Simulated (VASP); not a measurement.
DySb, 2 atoms in the cell. The structure is cubic, space group Fm-3m (No. 225). Conventional cell: a = 6.153 Å, b = 6.153 Å, c = 6.153 Å, α = 90.00°, β = 90.00°, γ = 90.00°. Dy (site symmetry m-3m) has 6 Sb at 3.08 Å as nearest neighbours. Sb (site symmetry m-3m) is surrounded by 6 Dy at 3.08 Å. 

```yaml
Program: VASP 6.6.1
Task: relaxation of cell and atoms
Functional: AM05
Potentials_or_basis: VASP PAW PBE potentials, release 64 (Dy, Sb)
Cutoff: 600 eV
k_mesh: 8 × 8 × 8
Occupations: fermi-dirac, width 0.05 eV
Spin: collinear spin, ferromagnetic start
Starting_moments: "[5.0, 0.0] μB"
Further_INCAR_settings: ALGO = Normal; EDIFF = 1e-06; IBRION = 2; EDIFFG = -0.005; NSW = 60; ISIF = 3
```

Potentials or basis: VASP PAW PBE potentials, release 64 (Dy, Sb).

Command:

```sh
$ cat potpaw_PBE.64/Dy/POTCAR potpaw_PBE.64/Sb/POTCAR > POTCAR
$ mpirun -np 1 vasp_std > vasp.out
```

Hardware: 1 thread of Intel(R) Xeon(R) Platinum 8488C (Sapphire Rapids), on a shared host.

Task: Estimate the wall time of this run.

Result: Wall time 2.9 min on 1 thread of Intel(R) Xeon(R) Platinum 8488C (Sapphire Rapids), with other jobs on the host, peak memory 0.3 GiB. Counts: scf iterations 45, k points 29, ion steps 2.
